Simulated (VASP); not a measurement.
The system is CsSe.

```xyz
2
Lattice="4.3582 0.0000 0.0000 0.0000 4.3582 0.0000 0.0000 0.0000 4.3582" Properties=species:S:1:pos:R:3 pbc="T T T"
Cs    0.0076    4.1333    0.0002
Se    2.1715    2.4040    2.1789
```

The cell comes from a database or a generator and needn't be the stable form of this composition.

The cell isn't the ideal one: atom 2 moved 0.45 Å.

| Quantity | Value |
| --- | --- |
| Program | VASP 6.6.1 |
| Task | relaxation of cell and atoms |
| Functional | PBE |
| Potentials or basis | VASP PAW PBE potentials, release 64 (Cs_sv, Se) |
| Cutoff | 600 eV |
| k mesh | 6 × 6 × 6 |
| Occupations | gaussian, width 0.05 eV |
| Spin | no spin polarisation |

At the start: pressure 0.6 GPa; volume 41.39 Å³/atom.

Q: Where does the relaxation end?

A: Over 27 steps the energy falls by 145.1 meV/atom and the volume is 38.07 Å³/atom (-8.0 %); space group P4/mmm (No. 123, to 0.05 Å).

The path:
| step | energy change (eV) | largest force (eV/Å) | pressure (GPa) | volume (Å³) |
| --- | --- | --- | --- | --- |
| 1 | 0.0000 | 0.4445 | 0.64 | 82.78 |
| 2 | -0.0270 | 0.3540 | 0.13 | 84.78 |
| 3 | -0.0504 | 0.1578 | -0.97 | 90.89 |
| 4 | -0.0750 | 0.1265 | -0.92 | 88.94 |
| 5 | -0.1401 | 0.0131 | -0.55 | 83.08 |
| 6 | -0.2018 | 0.3115 | 1.81 | 71.31 |
| 7 | -0.1966 | 0.1115 | 0.16 | 77.24 |
| 8 | -0.2137 | 0.2038 | 0.80 | 74.28 |
| 9 | -0.2317 | 0.2304 | 0.92 | 73.71 |
| 10 | -0.2399 | 0.2532 | 1.12 | 73.08 |
| 11 | -0.2539 | 0.2202 | 0.67 | 74.47 |
| 12 | -0.2684 | 0.1570 | -0.23 | 77.76 |
| 13 | -0.2686 | 0.1507 | -0.32 | 78.15 |
| 14 | -0.2717 | 0.1433 | -0.25 | 77.79 |
| 15 | -0.2772 | 0.1200 | -0.01 | 76.69 |
| 16 | -0.2777 | 0.1096 | 0.11 | 76.23 |
| 17 | -0.2804 | 0.0981 | 0.12 | 76.06 |
| 18 | -0.2865 | 0.0610 | 0.20 | 75.56 |
| 19 | -0.2874 | 0.0267 | 0.42 | 74.56 |
| 20 | -0.2890 | 0.0155 | 0.30 | 75.02 |
| 21 | -0.2902 | 0.0102 | 0.03 | 76.05 |
| 22 | -0.2902 | 0.0095 | -0.01 | 76.20 |
| 23 | -0.2902 | 0.0097 | 0.00 | 76.17 |
| 24 | -0.2902 | 0.0088 | -0.01 | 76.18 |
| 25 | -0.2902 | 0.0067 | -0.01 | 76.20 |
| 26 | -0.2903 | 0.0051 | 0.00 | 76.17 |
| 27 | -0.2903 | 0.0038 | 0.00 | 76.15 |

Final structure:
```yaml
crystal:
  lattice:
    - [4.77910, 0.00522, 0.00001]
    - [-0.00825, 3.33365, -0.00024]
    - [0.00001, 0.00015, 4.77965]
  atoms:
    - { symbol: Cs, position: [0.99998, 0.00079, 0.00000] }
    - { symbol: Se, position: [0.50002, 0.49921, 0.50000] }
```

Time and hardware: the PBE cell relaxation behind this (2 atoms in its input) needed 16 min of wall time on one MPI rank of Intel Xeon Platinum 8488C (Sapphire Rapids). The command was `mpirun -np 1 vasp_std > vasp.out`. The host was shared with other jobs, which can slow a run.
